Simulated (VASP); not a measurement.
# YRh2 (Fd-3m) in VASP: notebook

The runs below take YRh2 through single point, with PBEsol.

All numbers are computed with VASP 6.6.1; they aren't measurements. Logs are shortened: lines on timing, memory, paths and dates and some standing lists are left out, and cuts for length are marked.

## Step 1: The cell of the first run

Symmetry: Fd-3m, No. 227, cubic system. The conventional cell has a = 7.133 Å, b = 7.133 Å, c = 7.133 Å, α = 90.00°, β = 90.00°, γ = 90.00°. Within 3.9 Å of Y (site symmetry -43m) lie 12 Rh at 2.96 Å and 4 Y at 3.09 Å. Rh (site symmetry -3m) has 6 Rh at 2.52 Å and 6 Y at 2.96 Å within 3.3 Å.

## Step 2: Single point, PBEsol (15.12 Å³/atom)

INCAR

```
PREC     = Accurate       # precision mode
ENCUT    = 520            # plane-wave cutoff, eV
EDIFF    = 1E-6           # SCF threshold, eV
ISMEAR   = 0              # smearing method
SIGMA    = 0.1            # smearing width, eV
LREAL    = F              # projectors in reciprocal space
LASPH    = T              # aspherical terms in the spheres
NELM     = 100            # most SCF steps
ALGO     = Fast           # electronic algorithm
ISIF     = 2              # what is computed and relaxed
LWAVE    = F              # write WAVECAR
LCHARG   = F              # write CHGCAR
GGA      = PS             # functional
NBANDS   = 50             # bands
```

KPOINTS

```
Automatic mesh
0
Gamma
  8 8 8
```

POSCAR

```
YRh2
1.0
    0.0000000000      3.5664944663      3.5664944663
    3.5664944663      0.0000000000      3.5664944663
    3.5664944663      3.5664944663      0.0000000000
Y Rh
2 4
Direct
    0.0000000000      0.0000000000      0.0000000000
    0.2500000000      0.2500000000      0.2500000000
    0.6250000000      0.6250000000      0.6250000000
    0.1250000000      0.6250000000      0.6250000000
    0.6250000000      0.6250000000      0.1250000000
    0.6250000000      0.1250000000      0.6250000000
```

Potentials or basis: VASP PAW PBE potentials, release 64 (Y_sv, Rh_pv).

Started as:

```bash
cat potpaw_PBE.64/Y_sv/POTCAR potpaw_PBE.64/Rh_pv/POTCAR > POTCAR
mpirun -np 1 vasp_std > vasp.out
```

OUTCAR:

```text
PREC = Accurate
   ENCUT = 520
   EDIFF = 1E-6
   ISMEAR = 0
   LREAL = F
   LASPH = T
   NELM = 100
   ISIF = 2
   GGA = PS

 ion  position               nearest neighbor table
   1  0.000  0.000  0.000-   3 2.96   5 2.96   6 2.96   3 2.96   4 2.96   5 2.96   3 2.96   4 2.96
                             6 2.96   4 2.96   5 2.96   6 2.96   2 3.09   2 3.09   2 3.09   2 3.09
   2  0.250  0.250  0.250-   4 2.96   5 2.96   6 2.96   3 2.96   4 2.96   6 2.96   3 2.96   4 2.96
                             5 2.96   3 2.96   5 2.96   6 2.96   1 3.09   1 3.09   1 3.09   1 3.09
   3  0.625  0.625  0.625-   4 2.52   5 2.52   6 2.52   5 2.52   6 2.52   4 2.52   1 2.96   2 2.96
                             1 2.96   2 2.96   1 2.96   2 2.96
   4  0.125  0.625  0.625-   3 2.52   5 2.52   6 2.52   3 2.52   5 2.52   6 2.52   2 2.96   1 2.96
                             1 2.96   2 2.96   2 2.96   1 2.96
   5  0.625  0.625  0.125-   3 2.52   3 2.52   4 2.52   6 2.52   6 2.52   4 2.52   1 2.96   2 2.96
                             1 2.96   2 2.96   1 2.96   2 2.96
   6  0.625  0.125  0.625-   3 2.52   5 2.52   3 2.52   4 2.52   5 2.52   4 2.52   2 2.96   1 2.96
                             2 2.96   2 2.96   1 2.96   1 2.96

  LATTYP: Found a face centered cubic cell.
 ALAT       =     7.1329889326

  Lattice vectors:

 A1 = (   0.0000000000,   3.5664944663,   3.5664944663)
 A2 = (   3.5664944663,   0.0000000000,   3.5664944663)
 A3 = (   3.5664944663,   3.5664944663,   0.0000000000)

Analysis of symmetry for initial positions (statically):
=====================================================================
 Subroutine PRICEL returns:
 Original cell was already a primitive cell.

 Routine SETGRP: Setting up the symmetry group for a
 face centered cubic supercell.

 Subroutine GETGRP returns: Found 48 space group operations
 (whereof 24 operations were pure point group operations)
 out of a pool of 48 trial point group operations.

The static configuration has the point symmetry T_d .
 The point group associated with its full space group is O_h .

Analysis of symmetry for dynamics (positions and initial velocities):
=====================================================================
 Subroutine PRICEL returns:
 Original cell was already a primitive cell.

 Routine SETGRP: Setting up the symmetry group for a
 face centered cubic supercell.

 Subroutine GETGRP returns: Found 48 space group operations
 (whereof 24 operations were pure point group operations)
 out of a pool of 48 trial point group operations.

The dynamic configuration has the point symmetry T_d .
 The point group associated with its full space group is O_h .

 Subroutine INISYM returns: Found 48 space group operations
 (whereof 24 operations are pure point group operations),
 and found     1 'primitive' translations

----------------------------------------------------------------------------------------

                                     Primitive cell

  volume of cell :      90.7308

  direct lattice vectors                    reciprocal lattice vectors
     0.000000000  3.566494466  3.566494466    -0.140193685  0.140193685  0.140193685
     3.566494466  0.000000000  3.566494466     0.140193685 -0.140193685  0.140193685
     3.566494466  3.566494466  0.000000000     0.140193685  0.140193685 -0.140193685

  length of vectors
     5.043784844  5.043784844  5.043784844     0.242822584  0.242822584  0.242822584

  position of ions in fractional coordinates (direct lattice)
     0.000000000  0.000000000  0.000000000
     0.250000000  0.250000000  0.250000000
     0.625000000  0.625000000  0.625000000
     0.125000000  0.625000000  0.625000000
     0.625000000  0.625000000  0.125000000
     0.625000000  0.125000000  0.625000000

  ion indices of the primitive-cell ions
   primitive index   ion index
                 1           1
                 2           2
                 3           3
                 4           4
                 5           5
                 6           6

----------------------------------------------------------------------------------------

 KPOINTS: Automatic mesh

Automatic generation of k-mesh.
 Grid dimensions read from file:
 generate k-points for:    8    8    8

 Generating k-lattice:

  Cartesian coordinates                     Fractional coordinates (reciprocal lattice)
    -0.017524211  0.017524211  0.017524211     0.125000000  0.000000000  0.000000000
     0.017524211 -0.017524211  0.017524211     0.000000000  0.125000000  0.000000000
     0.017524211  0.017524211 -0.017524211     0.000000000  0.000000000  0.125000000

  Length of vectors
     0.030352823  0.030352823  0.030352823

  Shift w.r.t. Gamma in fractional coordinates (k-lattice)
     0.000000000  0.000000000  0.000000000

 Subroutine IBZKPT returns following result:
 ===========================================

 Found     29 irreducible k-points:

 Following reciprocal coordinates:
            Coordinates               Weight
  0.000000  0.000000  0.000000      1.000000
  0.125000  0.000000  0.000000      8.000000
  0.250000  0.000000  0.000000      8.000000
  0.375000  0.000000  0.000000      8.000000
  0.500000  0.000000  0.000000      4.000000
  0.125000  0.125000  0.000000      6.000000
[... 16 lines left out ...]
  0.500000  0.250000  0.125000     48.000000
 -0.375000  0.250000  0.125000     24.000000
 [... further k-points ...]
   k-points           NKPTS =     29   k-points in BZ     NKDIM =     29   number of bands    NBANDS=     50
   number of dos      NEDOS =    301   number of ions     NIONS =      6
   total plane-waves  NPLWV =  64000
   dimension x,y,z NGX =    40 NGY =   40 NGZ =   40
   dimension x,y,z NGXF=    80 NGYF=   80 NGZF=   80
   ions per type =               2   4
   NGX,Y,Z   is equivalent  to a cutoff of  13.18, 13.18, 13.18 a.u.
   NGXF,Y,Z  is equivalent  to a cutoff of  26.37, 26.37, 26.37 a.u.
 SYSTEM =  unknown system
   PREC   = accura    normal or accurate (medium, high low for compatibility)
   ISTART =      0    job   : 0-new  1-cont  2-samecut
   ICHARG =      2    charge: 1-file 2-atom 10-const
   ISPIN  =      1    spin polarized calculation?
   LNONCOLLINEAR =      F non collinear calculations
   LSORBIT =      F    spin-orbit coupling
   LASPH  =      T    aspherical Exc in radial PAW
   ENCUT  =  520.0 eV  38.22 Ry    6.18 a.u.   9.38  9.38  9.38*2*pi/ulx,y,z
   NELM   =    100;   NELMIN=  2; NELMDL= -5     # of ELM steps
   EDIFF  = 0.1E-05   stopping-criterion for ELM
   LREAL  =      F    real-space projection
   EDIFFG = 0.1E-04   stopping-criterion for IOM
   NSW    =      0    number of steps for IOM
   IBRION =     -1    ionic relax: 0-MD 1-quasi-New 2-CG
   NFREE  =      0    steps in history (QN), initial steepest desc. (CG)
   ISIF   =      2    stress and relaxation
   ISYM   =      2    0-nonsym 1-usesym 2-fastsym
   POTIM  = 0.5000    time-step for ionic-motion
   TEBEG  =    0.0;   TEEND  =   0.0 temperature during run
   PSTRESS=    0.0 pullay stress
   NELECT =      82.0000    total number of electrons
   NUPDOWN=      -1.0000    fix difference up-down
   EMIN   =  10.00;   EMAX   =-10.00  energy-range for DOS
   EFERMI =   0.00;   METHOD = LEGACY
   ISMEAR =     0;   SIGMA  =   0.10  broadening in eV -4-tet -1-fermi 0-gaus
   EFERMI_NEDOS =   21; number of points for ismear=-14 and -15
   IALGO  =     68    algorithm
   IMIX   =      4    mixing-type and parameters
     AMIX     =   0.40;   BMIX     =  1.00
     AMIX_MAG =   1.60;   BMIX_MAG =  1.00
  volume/ion in A,a.u.               =      15.12       102.05
  Fermi-wavevector in a.u.,A,eV,Ry     =   1.582807  2.991071 34.086366  2.505277
  Thomas-Fermi vector in A             =   2.682674
   LORBIT       =      0    0 simple, 1 ext, 2 COOP (PROOUT), +10 PAW based schemes
   GGA     = PS    functional components
   LHFCALC =     F    Hartree Fock is set to
   AEXX    =    0.0000 exact exchange contribution
   IVDW    =     0    specifies the selected vdW correction
   LEPSILON=     F    determine dielectric tensor
   LRPA    =     F    only Hartree local field effects (RPA)
 non-spin polarized calculation
 RMM-DIIS sequential band-by-band and
 Gauss-broadening in eV      SIGMA  =   0.10
  energy-cutoff  :      520.00
  volume of cell :       90.73
 maximum number of plane-waves:      2468
 NGX is ok and might be reduce to    40
   NGX = 19   NGY = 19   NGZ = 19

 number of electron      81.9999997 magnetization

 Free energy of the ion-electron system (eV)
  ---------------------------------------------------
  ext. energy  EPLUGINS =         0.00000000
  ---------------------------------------------------
  free energy    TOTEN  =       -49.57383874 eV

  energy without entropy =      -49.56536274  energy(sigma->0) =      -49.56960074

 E-fermi :   9.9051     XC(G=0): -13.3741

 val. band max:        9.8951092472   @ k =   0.2500   0.2500   0.0000
 cond. band min:       9.9775795020   @ k =   0.2500   0.1250   0.0000
 fundamental gap:      0.0824702547
 Fermi energy:         9.9050534038

 k-point     1 :       0.0000    0.0000    0.0000
  band No.  band energies     occupation
      1     -37.3746      2.00000
      2     -36.7636      2.00000
      3     -36.7636      2.00000
      4     -36.7636      2.00000
      5     -36.5626      2.00000
      6     -36.5626      2.00000
[... 42 lines left out ...]
     49      12.7620      0.00000
     50      12.7620      0.00000

 k-point     2 :       0.1250    0.0000    0.0000
  band No.  band energies     occupation
      1     -37.3470      2.00000
      2     -36.7578      2.00000
      3     -36.7510      2.00000
      4     -36.7510      2.00000
      5     -36.5562      2.00000
      6     -36.5562      2.00000
[... 42 lines left out ...]
     49      12.6763      0.00000
     50      13.7055      0.00000

 k-point     3 :       0.2500    0.0000    0.0000
  band No.  band energies     occupation
      1     -37.2757      2.00000
      2     -36.7355      2.00000
      3     -36.7211      2.00000
      4     -36.7211      2.00000
      5     -36.5320      2.00000
      6     -36.5320      2.00000
[... 1102 lines left out ...]
     49      13.0512      0.00000
     50      14.6584      0.00000

 k-point    24 :      -0.3750    0.2500    0.1250
  band No.  band energies     occupation
      1     -37.0855      2.00000
      2     -36.7560      2.00000
      3     -36.6274      2.00000
      4     -36.6144      2.00000
      5     -36.5354      2.00000
      6     -36.4294      2.00000
[... 42 lines left out ...]
     49      13.3364      0.00000
     50      13.8798      0.00000

 [... further k-points ...]
[... 5 lines left out ...]
  --------------------------------------------------------------------------------------
  -------------------------------------------------------------------------------------
  Total       16.6866783     16.6866783     16.6866783      0.0000000      0.0000000      0.0000000
  in kB      294.6631421    294.6631421    294.6631421      0.0000000      0.0000000      0.0000000
  external PRESSURE =     294.6631421 kB  Pullay stress =       0.0000000 kB

 VOLUME and BASIS-vectors are now :
 -----------------------------------------------------------------------------
  energy-cutoff  :      520.00
  volume of cell :       90.73
      direct lattice vectors                 reciprocal lattice vectors
     0.000000000  3.566494466  3.566494466    -0.140193685  0.140193685  0.140193685
     3.566494466  0.000000000  3.566494466     0.140193685 -0.140193685  0.140193685
     3.566494466  3.566494466  0.000000000     0.140193685  0.140193685 -0.140193685

 POSITION                                       TOTAL-FORCE (eV/Angst)
 -----------------------------------------------------------------------------------
      0.00000      0.00000      0.00000         0.000000      0.000000      0.000000
      1.78325      1.78325      1.78325        -0.000000     -0.000000     -0.000000
      4.45812      4.45812      4.45812        -0.000000     -0.000000      0.000000
      4.45812      2.67487      2.67487        -0.000000     -0.000000      0.000000
      2.67487      2.67487      4.45812        -0.000000     -0.000000      0.000000
      2.67487      4.45812      2.67487        -0.000000     -0.000000      0.000000
 -----------------------------------------------------------------------------------
    total drift:                                0.000000      0.000000      0.000000

  FREE ENERGIE OF THE ION-ELECTRON SYSTEM (eV)
  ---------------------------------------------------
  free  energy   TOTEN  =       -49.5738387437 eV

  energy  without entropy=      -49.5653627374  energy(sigma->0) =      -49.56960074
```

Wall time 1.7 min (1 thread of AMD EPYC 9R45 (Zen 5), shared host); peak memory 0.29 GiB.

Results:

```yaml
Free_energy: -49.5738 eV
Pressure: 29.5 GPa
Band_gap_on_the_k_mesh: zero (bands 41 and 42 overlap by 1.25 eV)
```

Caveat: the cell stands under pressure; the PAW data sets were made with another functional, which shifts forces and pressure a little.

## Step 3: Single point, PBEsol (15.64 Å³/atom)

This run uses another cell than the first one, of 15.64 Å³/atom.

INCAR

```
  ALGO = Fast
  EDIFF = 1E-6
  ENCUT = 520
  GGA = PS
  ISIF = 2
  ISMEAR = 0
  LASPH = T
  LCHARG = T
  LELF = T
  LREAL = F
  LVHAR = T
  LWAVE = F
  NBANDS = 50
  NELM = 80
  PREC = Accurate
  SIGMA = 0.1
```

KPOINTS

```
k-points
0
Gamma
  8 8 8
```

Edit POSCAR of step 2 so:

```diff
@@ -2,5 +2,5 @@
 1.0
-    0.0000000000      3.5664944663      3.5664944663
-    3.5664944663      0.0000000000      3.5664944663
-    3.5664944663      3.5664944663      0.0000000000
+    0.0000000000      3.6065707922      3.6065707922
+    3.6065707922      0.0000000000      3.6065707922
+    3.6065707922      3.6065707922      0.0000000000
 Y Rh
```

Potentials or basis: VASP PAW PBE potentials, release 64 (Y_sv, Rh_pv).

Started as:

```bash
cat potpaw_PBE.64/Y_sv/POTCAR potpaw_PBE.64/Rh_pv/POTCAR > POTCAR
mpirun -np 1 vasp_std > vasp.out
```

It took 1.7 min on 1 thread of AMD EPYC 9R45 (Zen 5), shared host; peak memory 0.29 GiB.

It converged, with:

```yaml
Free_energy: -50.0511 eV
Pressure: 20.1 GPa
Band_gap_on_the_k_mesh: zero (bands 41 and 42 overlap by 1.20 eV)
```

Levels at points of the mesh, in eV from the Fermi level:
```tsv
k point	band 38	band 39	band 40	band 41	band 42	band 43	band 44	band 45
(0.00, 0.00, 0.00)	-0.82	-0.71	-0.71	0.50	0.50	0.50	1.77	1.77
(0.50, 0.00, 0.00)	-0.96	-0.96	-0.47	-0.47	1.13	1.13	1.76	1.89
(0.50, 0.50, 0.00)	-1.97	-0.77	-0.77	-0.70	-0.70	0.70	0.70	2.47
```

Caveat: the cell stands under pressure; the PAW data sets were made with another functional, which shifts forces and pressure a little.
